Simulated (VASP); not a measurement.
# Ac (Fm-3m) in VASP: single point with PBE

Aim: the single point of Ac with PBE.

Program: VASP 6.6.1. These are calculated values, not measurements. Logs are shortened: lines on timing, memory, paths and dates and some standing lists are left out, and cuts for length are marked.

## (1) The crystal as given

The structure is cubic, space group Fm-3m (No. 225). The conventional cell has a = 5.311 Å, b = 5.311 Å, c = 5.311 Å, α = 90.00°, β = 90.00°, γ = 90.00°. Around Ac (site symmetry m-3m) lie 12 Ac at 3.76 Å.

## (2) Single point, PBE

Contents of INCAR:

```
PREC = Accurate
ENCUT = 520
EDIFF = 1E-6
ISMEAR = -1
SIGMA = 0.05
LREAL = F
LASPH = T
NELM = 100
ALGO = Normal
ISIF = 2
LWAVE = F
LCHARG = T
GGA = PE
LELF = T
LVHAR = T
NBANDS = 12
```

Contents of KPOINTS:

```
Automatic mesh
0
Gamma
  11 11 11
```

Contents of POSCAR:

```
Ac
1.0
    0.0000000000      2.6555000000      2.6555000000
    2.6555000000      0.0000000000      2.6555000000
    2.6555000000      2.6555000000      0.0000000000
Ac
1
Direct
    0.0000000000      0.0000000000      0.0000000000
```

Potentials or basis: VASP PAW PBE potentials, release 64 (Ac).

Started as:

```
$ cat potpaw_PBE.64/Ac/POTCAR > POTCAR
$ mpirun -np 1 vasp_std > vasp.out
```

OUTCAR:

```text
PREC = Accurate
   ENCUT = 520
   EDIFF = 1E-6
   ISMEAR = -1
   LREAL = F
   LASPH = T
   NELM = 100
   ISIF = 2
   GGA = PE

 ion  position               nearest neighbor table
   1  0.000  0.000  0.000-

  LATTYP: Found a face centered cubic cell.
 ALAT       =     5.3110000000

  Lattice vectors:

 A1 = (   0.0000000000,   2.6555000000,   2.6555000000)
 A2 = (   2.6555000000,   0.0000000000,   2.6555000000)
 A3 = (   2.6555000000,   2.6555000000,   0.0000000000)

Analysis of symmetry for initial positions (statically):
=====================================================================
 Subroutine PRICEL returns:
 Original cell was already a primitive cell.

 Routine SETGRP: Setting up the symmetry group for a
 face centered cubic supercell.

 Subroutine GETGRP returns: Found 48 space group operations
 (whereof 48 operations were pure point group operations)
 out of a pool of 48 trial point group operations.

The static configuration has the point symmetry O_h .

Analysis of symmetry for dynamics (positions and initial velocities):
=====================================================================
 Subroutine PRICEL returns:
 Original cell was already a primitive cell.

 Routine SETGRP: Setting up the symmetry group for a
 face centered cubic supercell.

 Subroutine GETGRP returns: Found 48 space group operations
 (whereof 48 operations were pure point group operations)
 out of a pool of 48 trial point group operations.

The dynamic configuration has the point symmetry O_h .

 Subroutine INISYM returns: Found 48 space group operations
 (whereof 48 operations are pure point group operations),
 and found     1 'primitive' translations

----------------------------------------------------------------------------------------

                                     Primitive cell

  volume of cell :      37.4515

  direct lattice vectors                    reciprocal lattice vectors
     0.000000000  2.655500000  2.655500000    -0.188288458  0.188288458  0.188288458
     2.655500000  0.000000000  2.655500000     0.188288458 -0.188288458  0.188288458
     2.655500000  2.655500000  0.000000000     0.188288458  0.188288458 -0.188288458

  length of vectors
     3.755444115  3.755444115  3.755444115     0.326125176  0.326125176  0.326125176

  position of ions in fractional coordinates (direct lattice)
     0.000000000  0.000000000  0.000000000

  ion indices of the primitive-cell ions
[... 67 lines left out ...]
   ICHARG =      2    charge: 1-file 2-atom 10-const
   ISPIN  =      1    spin polarized calculation?
   LNONCOLLINEAR =      F non collinear calculations
   LSORBIT =      F    spin-orbit coupling
   LASPH  =      T    aspherical Exc in radial PAW
   ENCUT  =  520.0 eV  38.22 Ry    6.18 a.u.   6.98  6.98  6.98*2*pi/ulx,y,z
   NELM   =    100;   NELMIN=  2; NELMDL= -5     # of ELM steps
   EDIFF  = 0.1E-05   stopping-criterion for ELM
[... 8 lines left out ...]
   TEBEG  =    0.0;   TEEND  =   0.0 temperature during run
   PSTRESS=    0.0 pullay stress
   NELECT =      11.0000    total number of electrons
   NUPDOWN=      -1.0000    fix difference up-down
   EMIN   =  10.00;   EMAX   =-10.00  energy-range for DOS
   EFERMI =   0.00;   METHOD = LEGACY
   ISMEAR =    -1;   SIGMA  =   0.05  broadening in eV -4-tet -1-fermi 0-gaus
   EFERMI_NEDOS =   21; number of points for ismear=-14 and -15
   IALGO  =     38    algorithm
   IMIX   =      4    mixing-type and parameters
     AMIX     =   0.40;   BMIX     =  1.00
     AMIX_MAG =   1.60;   BMIX_MAG =  1.00
  volume/ion in A,a.u.               =      37.45       252.74
  Fermi-wavevector in a.u.,A,eV,Ry     =   1.088218  2.056435 16.112283  1.184219
  Thomas-Fermi vector in A             =   2.224395
   LORBIT       =      0    0 simple, 1 ext, 2 COOP (PROOUT), +10 PAW based schemes
   GGA     = PE    functional components
   LHFCALC =     F    Hartree Fock is set to
   AEXX    =    0.0000 exact exchange contribution
   IVDW    =     0    specifies the selected vdW correction
   LEPSILON=     F    determine dielectric tensor
   LRPA    =     F    only Hartree local field effects (RPA)
 non-spin polarized calculation
  energy-cutoff  :      520.00
  volume of cell :       37.45
 maximum number of plane-waves:      1026
   NGX = 13   NGY = 13   NGZ = 13

 number of electron      11.0000001 magnetization

 Free energy of the ion-electron system (eV)
  ---------------------------------------------------
  ext. energy  EPLUGINS =         0.00000000
  ---------------------------------------------------
  free energy    TOTEN  =        -3.91562249 eV

  energy without entropy =       -3.89945470  energy(sigma->0) =       -3.90753859

 E-fermi :   7.6674     XC(G=0): -10.1772

 val. band max:        7.6613907766   @ k =  -0.3636   0.3636   0.0000
 cond. band min:       7.6801811375   @ k =  -0.3636   0.3636   0.0909
 fundamental gap:      0.0187903609
 Fermi energy:         7.6673647645

 k-point     1 :       0.0000    0.0000    0.0000
  band No.  band energies     occupation
      1     -27.6658      2.00000
      2      -6.4302      2.00000
      3      -6.4302      2.00000
      4      -6.4302      2.00000
      5       3.3883      2.00000
      6       9.3662      0.00000
      7       9.3662      0.00000
      8       9.3662      0.00000
      9      10.1098      0.00000
     10      11.8324      0.00000
     11      11.8324      0.00000
     12      11.8324      0.00000
[... 331 lines left out ...]
 k-point    24 :      -0.1818    0.1818    0.0000
  band No.  band energies     occupation
      1     -27.5358      2.00000
      2      -7.7243      2.00000
      3      -6.9750      2.00000
      4      -6.5660      2.00000
      5       5.9140      2.00000
      6       7.8347      0.06796
      7       8.7318      0.00000
      8      10.0644      0.00000
      9      10.1353      0.00000
     10      11.9824      0.00000
     11      12.2706      0.00000
     12      13.0018      0.00000

 [... further k-points ...]
[... 5 lines left out ...]
  --------------------------------------------------------------------------------------
  -------------------------------------------------------------------------------------
  Total        1.5166059      1.5166059      1.5166059      0.0000000      0.0000000      0.0000000
  in kB       64.8805342     64.8805342     64.8805342      0.0000000      0.0000000      0.0000000
  external PRESSURE =      64.8805342 kB  Pullay stress =       0.0000000 kB

 VOLUME and BASIS-vectors are now :
 -----------------------------------------------------------------------------
  energy-cutoff  :      520.00
  volume of cell :       37.45
      direct lattice vectors                 reciprocal lattice vectors
     0.000000000  2.655500000  2.655500000    -0.188288458  0.188288458  0.188288458
     2.655500000  0.000000000  2.655500000     0.188288458 -0.188288458  0.188288458
     2.655500000  2.655500000  0.000000000     0.188288458  0.188288458 -0.188288458

 POSITION                                       TOTAL-FORCE (eV/Angst)
 -----------------------------------------------------------------------------------
      0.00000      0.00000      0.00000         0.000000     -0.000000      0.000000
 -----------------------------------------------------------------------------------
    total drift:                                0.000000      0.000000      0.000000

  FREE ENERGIE OF THE ION-ELECTRON SYSTEM (eV)
  ---------------------------------------------------
  free  energy   TOTEN  =        -3.9156224943 eV

  energy  without entropy=       -3.8994546956  energy(sigma->0) =       -3.90753859
```

OSZICAR:

```text
N       E                     dE             d eps       ncg     rms          rms(c)
DAV:   1     0.882005189387E+02    0.88201E+02   -0.43778E+03  1344   0.798E+02
DAV:   2     0.259740828408E+01   -0.85603E+02   -0.83094E+02  1488   0.203E+02
DAV:   3    -0.371154584061E+01   -0.63090E+01   -0.62140E+01  2204   0.606E+01
DAV:   4    -0.396866092136E+01   -0.25712E+00   -0.25628E+00  2128   0.111E+01
DAV:   5    -0.397685254839E+01   -0.81916E-02   -0.81896E-02  1960   0.155E+00    0.845E+00
DAV:   6    -0.393587819575E+01    0.40974E-01   -0.43409E-02  2260   0.114E+00    0.507E+00
DAV:   7    -0.391565478459E+01    0.20223E-01   -0.52544E-02  2132   0.122E+00    0.315E-01
DAV:   8    -0.391559126316E+01    0.63521E-04   -0.30286E-03  1848   0.399E-01    0.388E-02
DAV:   9    -0.391562426509E+01   -0.33002E-04   -0.19697E-04  2264   0.102E-01    0.125E-02
DAV:  10    -0.391562236070E+01    0.19044E-05   -0.18637E-05  2204   0.271E-02    0.473E-03
DAV:  11    -0.391562249433E+01   -0.13363E-06   -0.15843E-06  1676   0.891E-03
   1 F= -.39156225E+01 E0= -.39075386E+01  d E =-.161678E-01
```

It took 14 s on 1 thread of Intel Xeon Platinum 8488C (Sapphire Rapids), shared host; peak memory 0.18 GiB.

What came out:

- Free energy: -3.9156 eV
- Pressure: 6.5 GPa
- Band gap on the k mesh: none (metal or under the smearing width)

Caveat: spin-orbit coupling is left out, which moves the levels of the heavy elements.
